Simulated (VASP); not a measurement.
# SnSeS in VASP: further runs

Runs on SnSeS. Level: PBE+D3(BJ). Tasks: single point.

Program: VASP 6.6.1. These are calculated values, not measurements. Logs are shortened: lines on timing, memory, paths and dates and some standing lists are left out, and cuts for length are marked.

## 1. The cell of the first run

The cell holds a slab with vacuum, 3 atoms: a = 3.870 Å, b = 3.870 Å, c = 32.146 Å, α = 90.00°, β = 90.00°, γ = 120.00°.

## 2. Single point, PBE+D3(BJ)

Contents of INCAR:

```
PREC = Accurate
ENCUT = 400
EDIFF = 1E-6
ISMEAR = 0
SIGMA = 0.02
LREAL = False
LASPH = True
NELM = 120
ALGO = Normal
ISIF = 2
LWAVE = False
LCHARG = False
LDIPOL = True
IDIPOL = 3
DIPOL = 0.5 0.5 0.501
GGA = PE
IVDW = 12
NBANDS = 20
GGA_COMPAT = False
NELMDL = -8
```

Contents of KPOINTS:

```
regular mesh
0
Gamma
  9 9 1
```

Contents of POSCAR:

```
SnSeS
1.0
    3.8700000000      0.0000000000      0.0000000000
   -1.9350000000      3.3515183127      0.0000000000
    0.0000000000      0.0000000000     32.1457782721
Se Sn S
1 1 1
Direct
    0.0000000000      0.0000000000      0.4550936658
    0.3333333333      0.6666666667      0.5022251962
    0.6666666667      0.3333333333      0.5447788486
```

Potentials or basis: VASP PAW PBE potentials, release 64 (Se, Sn_d, S).

Launch:

```bash
cat potpaw_PBE.64/Se/POTCAR potpaw_PBE.64/Sn_d/POTCAR potpaw_PBE.64/S/POTCAR > POTCAR
mpirun -np 1 vasp_std > vasp.out
```

OUTCAR:

```text
PREC = Accurate
   ENCUT = 400
   EDIFF = 1E-6
   ISMEAR = 0
   LREAL = False
   LASPH = True
   NELM = 120
   ISIF = 2
   GGA = PE
   IVDW = 12
   NELMDL = -8
 IVDW          = 12

 ion  position               nearest neighbor table
   1  0.000  0.000  0.455-   2 2.70   2 2.70   2 2.70
   2  0.333  0.667  0.502-   3 2.62   3 2.62   3 2.62   1 2.70   1 2.70   1 2.70
   3  0.667  0.333  0.545-   2 2.62   2 2.62   2 2.62

  LATTYP: Found a hexagonal cell.
 ALAT       =     3.8700000000
 C/A-ratio  =     8.3064026543

  Lattice vectors:

 A1 = (   3.8700000000,   0.0000000000,   0.0000000000)
 A2 = (  -1.9350000000,   3.3515183127,   0.0000000000)
 A3 = (   0.0000000000,   0.0000000000,  32.1457782721)

Analysis of symmetry for initial positions (statically):
=====================================================================
 Subroutine PRICEL returns:
 Original cell was already a primitive cell.

 Routine SETGRP: Setting up the symmetry group for a
 hexagonal supercell.

 Subroutine GETGRP returns: Found  6 space group operations
 (whereof  6 operations were pure point group operations)
 out of a pool of 24 trial point group operations.

The static configuration has the point symmetry C_3v.

Analysis of symmetry for dynamics (positions and initial velocities):
=====================================================================
 Subroutine PRICEL returns:
 Original cell was already a primitive cell.

 Routine SETGRP: Setting up the symmetry group for a
 hexagonal supercell.

 Subroutine GETGRP returns: Found  6 space group operations
 (whereof  6 operations were pure point group operations)
 out of a pool of 24 trial point group operations.

The dynamic configuration has the point symmetry C_3v.

 Subroutine INISYM returns: Found  6 space group operations
 (whereof  6 operations are pure point group operations),
 and found     1 'primitive' translations

----------------------------------------------------------------------------------------

                                     Primitive cell

  volume of cell :     416.9428

  direct lattice vectors                    reciprocal lattice vectors
     3.870000000  0.000000000  0.000000000     0.258397933  0.149186116  0.000000000
    -1.935000000  3.351518313  0.000000000     0.000000000  0.298372232  0.000000000
     0.000000000  0.000000000 32.145778272     0.000000000  0.000000000  0.031108284

  length of vectors
     3.870000000  3.870000000 32.145778272     0.298372232  0.298372232  0.031108284

  position of ions in fractional coordinates (direct lattice)
     0.000000000  0.000000000  0.455093666
     0.333333333  0.666666667  0.502225196
     0.666666667  0.333333333  0.544778849

  ion indices of the primitive-cell ions
   primitive index   ion index
                 1           1
                 2           2
                 3           3

----------------------------------------------------------------------------------------

 KPOINTS: regular mesh

Automatic generation of k-mesh.
 Grid dimensions read from file:
 generate k-points for:    9    9    1

 Generating k-lattice:

  Cartesian coordinates                     Fractional coordinates (reciprocal lattice)
     0.028710881  0.016576235  0.000000000     0.111111111 -0.000000000  0.000000000
     0.000000000  0.033152470  0.000000000     0.000000000  0.111111111  0.000000000
     0.000000000  0.000000000  0.031108284     0.000000000  0.000000000  1.000000000

  Length of vectors
     0.033152470  0.033152470  0.031108284

  Shift w.r.t. Gamma in fractional coordinates (k-lattice)
     0.000000000  0.000000000  0.000000000

 Subroutine IBZKPT returns following result:
 ===========================================

 Found     12 irreducible k-points:

 Following reciprocal coordinates:
            Coordinates               Weight
  0.000000  0.000000  0.000000      1.000000
  0.111111 -0.000000  0.000000      6.000000
  0.222222 -0.000000  0.000000      6.000000
  0.333333  0.000000  0.000000      6.000000
  0.444444 -0.000000  0.000000      6.000000
  0.111111  0.111111  0.000000      6.000000
  0.222222  0.111111  0.000000     12.000000
  0.333333  0.111111  0.000000     12.000000
  0.444444  0.111111  0.000000      6.000000
  0.222222  0.222222  0.000000      6.000000
  0.333333  0.222222  0.000000     12.000000
  0.333333  0.333333  0.000000      2.000000
   k-points           NKPTS =     12   k-points in BZ     NKDIM =     12   number of bands    NBANDS=     20
   number of dos      NEDOS =    301   number of ions     NIONS =      3
   total plane-waves  NPLWV = 164640
   dimension x,y,z NGX =    28 NGY =   28 NGZ =  210
   dimension x,y,z NGXF=    56 NGYF=   56 NGZF=  420
   ions per type =               1   1   1
   NGX,Y,Z   is equivalent  to a cutoff of  12.03, 12.03, 10.86 a.u.
   NGXF,Y,Z  is equivalent  to a cutoff of  24.06, 24.06, 21.72 a.u.
 SYSTEM =  unknown system
   PREC   = accura    normal or accurate (medium, high low for compatibility)
   ISTART =      0    job   : 0-new  1-cont  2-samecut
   ICHARG =      2    charge: 1-file 2-atom 10-const
   ISPIN  =      1    spin polarized calculation?
   LNONCOLLINEAR =      F non collinear calculations
   LSORBIT =      F    spin-orbit coupling
   LASPH  =      T    aspherical Exc in radial PAW
   ENCUT  =  400.0 eV  29.40 Ry    5.42 a.u.   6.31  6.31 52.42*2*pi/ulx,y,z
   NELM   =    120;   NELMIN=  2; NELMDL= -8     # of ELM steps
   EDIFF  = 0.1E-05   stopping-criterion for ELM
   LREAL  =      F    real-space projection
   EDIFFG = 0.1E-04   stopping-criterion for IOM
   NSW    =      0    number of steps for IOM
   IBRION =     -1    ionic relax: 0-MD 1-quasi-New 2-CG
   NFREE  =      0    steps in history (QN), initial steepest desc. (CG)
   ISIF   =      2    stress and relaxation
   ISYM   =      2    0-nonsym 1-usesym 2-fastsym
   POTIM  = 0.5000    time-step for ionic-motion
   TEBEG  =    0.0;   TEEND  =   0.0 temperature during run
   PSTRESS=    0.0 pullay stress
   NELECT =      26.0000    total number of electrons
   NUPDOWN=      -1.0000    fix difference up-down
   EMIN   =  10.00;   EMAX   =-10.00  energy-range for DOS
   EFERMI =   0.00;   METHOD = LEGACY
   ISMEAR =     0;   SIGMA  =   0.02  broadening in eV -4-tet -1-fermi 0-gaus
   EFERMI_NEDOS =   21; number of points for ismear=-14 and -15
   IALGO  =     38    algorithm
   IMIX   =      4    mixing-type and parameters
     AMIX     =   0.40;   BMIX     =  1.00
     AMIX_MAG =   1.60;   BMIX_MAG =  1.00
  volume/ion in A,a.u.               =     138.98       937.89
  Fermi-wavevector in a.u.,A,eV,Ry     =   0.649193  1.226797  5.734195  0.421451
  Thomas-Fermi vector in A             =   1.718070
   LORBIT       =      0    0 simple, 1 ext, 2 COOP (PROOUT), +10 PAW based schemes
   GGA     = PE    functional components
   LHFCALC =     F    Hartree Fock is set to
   AEXX    =    0.0000 exact exchange contribution
   IVDW    =    12    specifies the selected vdW correction
   LEPSILON=     F    determine dielectric tensor
   LRPA    =     F    only Hartree local field effects (RPA)
 non-spin polarized calculation
 Gauss-broadening in eV      SIGMA  =   0.02
  energy-cutoff  :      400.00
  volume of cell :      416.94
 maximum number of plane-waves:      7601
 NGX is ok and might be reduce to    28
   NGX = 13   NGY = 13   NGZ =105

 number of electron      26.0000004 magnetization

 dipolmoment           0.000000      0.000000      0.021973 electrons x Angstroem

 Free energy of the ion-electron system (eV)
  ---------------------------------------------------
  ext. energy  EPLUGINS =         0.00000000
  ---------------------------------------------------
  free energy    TOTEN  =       -12.42725714 eV

  energy without entropy =      -12.42725714  energy(sigma->0) =      -12.42725714

 E-fermi :  -4.5791     XC(G=0):  -2.0327

 val. band max:       -4.7297466560   @ k =   0.1111  -0.0000   0.0000
 cond. band min:      -3.3699050191   @ k =   0.4444  -0.0000   0.0000
 fundamental gap:      1.3598416370
 Fermi energy:        -4.5791358850

 k-point     1 :       0.0000    0.0000    0.0000
  band No.  band energies     occupation
      1     -25.5947      2.00000
      2     -25.5947      2.00000
      3     -25.5777      2.00000
      4     -25.5521      2.00000
      5     -25.5521      2.00000
      6     -17.9287      2.00000
[... 12 lines left out ...]
     19       1.6088      0.00000
     20       1.8640      0.00000

 k-point     2 :       0.1111   -0.0000    0.0000
  band No.  band energies     occupation
      1     -25.6008      2.00000
      2     -25.5921      2.00000
      3     -25.5745      2.00000
      4     -25.5535      2.00000
      5     -25.5502      2.00000
      6     -17.8130      2.00000
[... 12 lines left out ...]
     19       1.7901      0.00000
     20       2.0406      0.00000

 k-point     3 :       0.2222   -0.0000    0.0000
  band No.  band energies     occupation
      1     -25.6171      2.00000
      2     -25.5877      2.00000
      3     -25.5684      2.00000
      4     -25.5542      2.00000
      5     -25.5430      2.00000
      6     -17.4801      2.00000
[... 12 lines left out ...]
     19       2.3055      0.00000
     20       2.5668      0.00000

 k-point     4 :       0.3333    0.0000    0.0000
  band No.  band energies     occupation
      1     -25.6359      2.00000
      2     -25.5858      2.00000
      3     -25.5687      2.00000
      4     -25.5474      2.00000
      5     -25.5317      2.00000
      6     -16.9866      2.00000
[... 153 lines left out ...]
 k-point    11 :       0.3333    0.2222    0.0000
  band No.  band energies     occupation
      1     -25.6325      2.00000
      2     -25.6023      2.00000
      3     -25.5575      2.00000
      4     -25.5454      2.00000
      5     -25.5316      2.00000
      6     -16.2777      2.00000
[... 12 lines left out ...]
     19       3.7347      0.00000
     20       4.2068      0.00000

 k-point    12 :       0.3333    0.3333    0.0000
  band No.  band energies     occupation
      1     -25.6183      2.00000
      2     -25.6182      2.00000
      3     -25.5478      2.00000
      4     -25.5432      2.00000
      5     -25.5420      2.00000
      6     -16.0342      2.00000
[... 12 lines left out ...]
     19       3.7643      0.00000
     20       4.2036      0.00000

------------------------ aborting loop because EDIFF is reached ----------------------------------------

 vacuum level on the upper side and lower side of the slab       (xc-potential included)         0.098        -0.158

 Edisp (eV)   -0.69165

 E8    (eV) :    -0.3140

  FORCE on cell =-STRESS in cart. coord.  units (eV):
  Direction    XX          YY          ZZ          XY          YZ          ZX
  --------------------------------------------------------------------------------------
  -------------------------------------------------------------------------------------
  Total      -1.15941    -1.15941     1.51366     0.00000     0.00000    -0.00000
  in kB      -4.45524    -4.45524     5.81649     0.00000     0.00000    -0.00000
  external pressure =       -1.03 kB  Pullay stress =        0.00 kB

 VOLUME and BASIS-vectors are now :
 -----------------------------------------------------------------------------
  energy-cutoff  :      400.00
  volume of cell :      416.94
      direct lattice vectors                 reciprocal lattice vectors
     3.870000000  0.000000000  0.000000000     0.258397933  0.149186116  0.000000000
    -1.935000000  3.351518313  0.000000000     0.000000000  0.298372232  0.000000000
     0.000000000  0.000000000 32.145778272     0.000000000  0.000000000  0.031108284

 POSITION                                       TOTAL-FORCE (eV/Angst)
 -----------------------------------------------------------------------------------
      0.00000      0.00000     14.62934         0.000000      0.000000     -0.586128
     -0.00000      2.23435     16.14442         0.000000      0.000000      0.108032
      1.93500      1.11717     17.51234        -0.000000      0.000000      0.478096
 -----------------------------------------------------------------------------------
    total drift:                               -0.000001      0.000000      0.000980

  FREE ENERGIE OF THE ION-ELECTRON SYSTEM (eV)
  ---------------------------------------------------
  free  energy   TOTEN  =       -13.1189112879 eV

  energy  without entropy=      -13.1189112879  energy(sigma->0) =      -13.11891129

 vacuum level on the upper side and lower side of the slab         2.013         1.714
```

It took 2.7 min on 1 thread of Intel Xeon 8481C, shared host; peak memory 0.42 GiB.

Results:

| Quantity | Value |
| --- | --- |
| Free energy | -13.1189 eV |
| Largest force | 0.586 eV/Å |
| Band gap on the k mesh | 1.36 eV (least direct gap 1.55 eV) |
| Dispersion energy per atom | -0.231 eV |

Forces in eV/Å, atoms in the order of the input:
```
Se   0.000  0.000 -0.586
Sn   0.000  0.000  0.108
S    0.000  0.000  0.478
```

Caveat: spin-orbit coupling is left out, which moves the levels of the heavy elements.

(Part 1 of 2 ends here.)
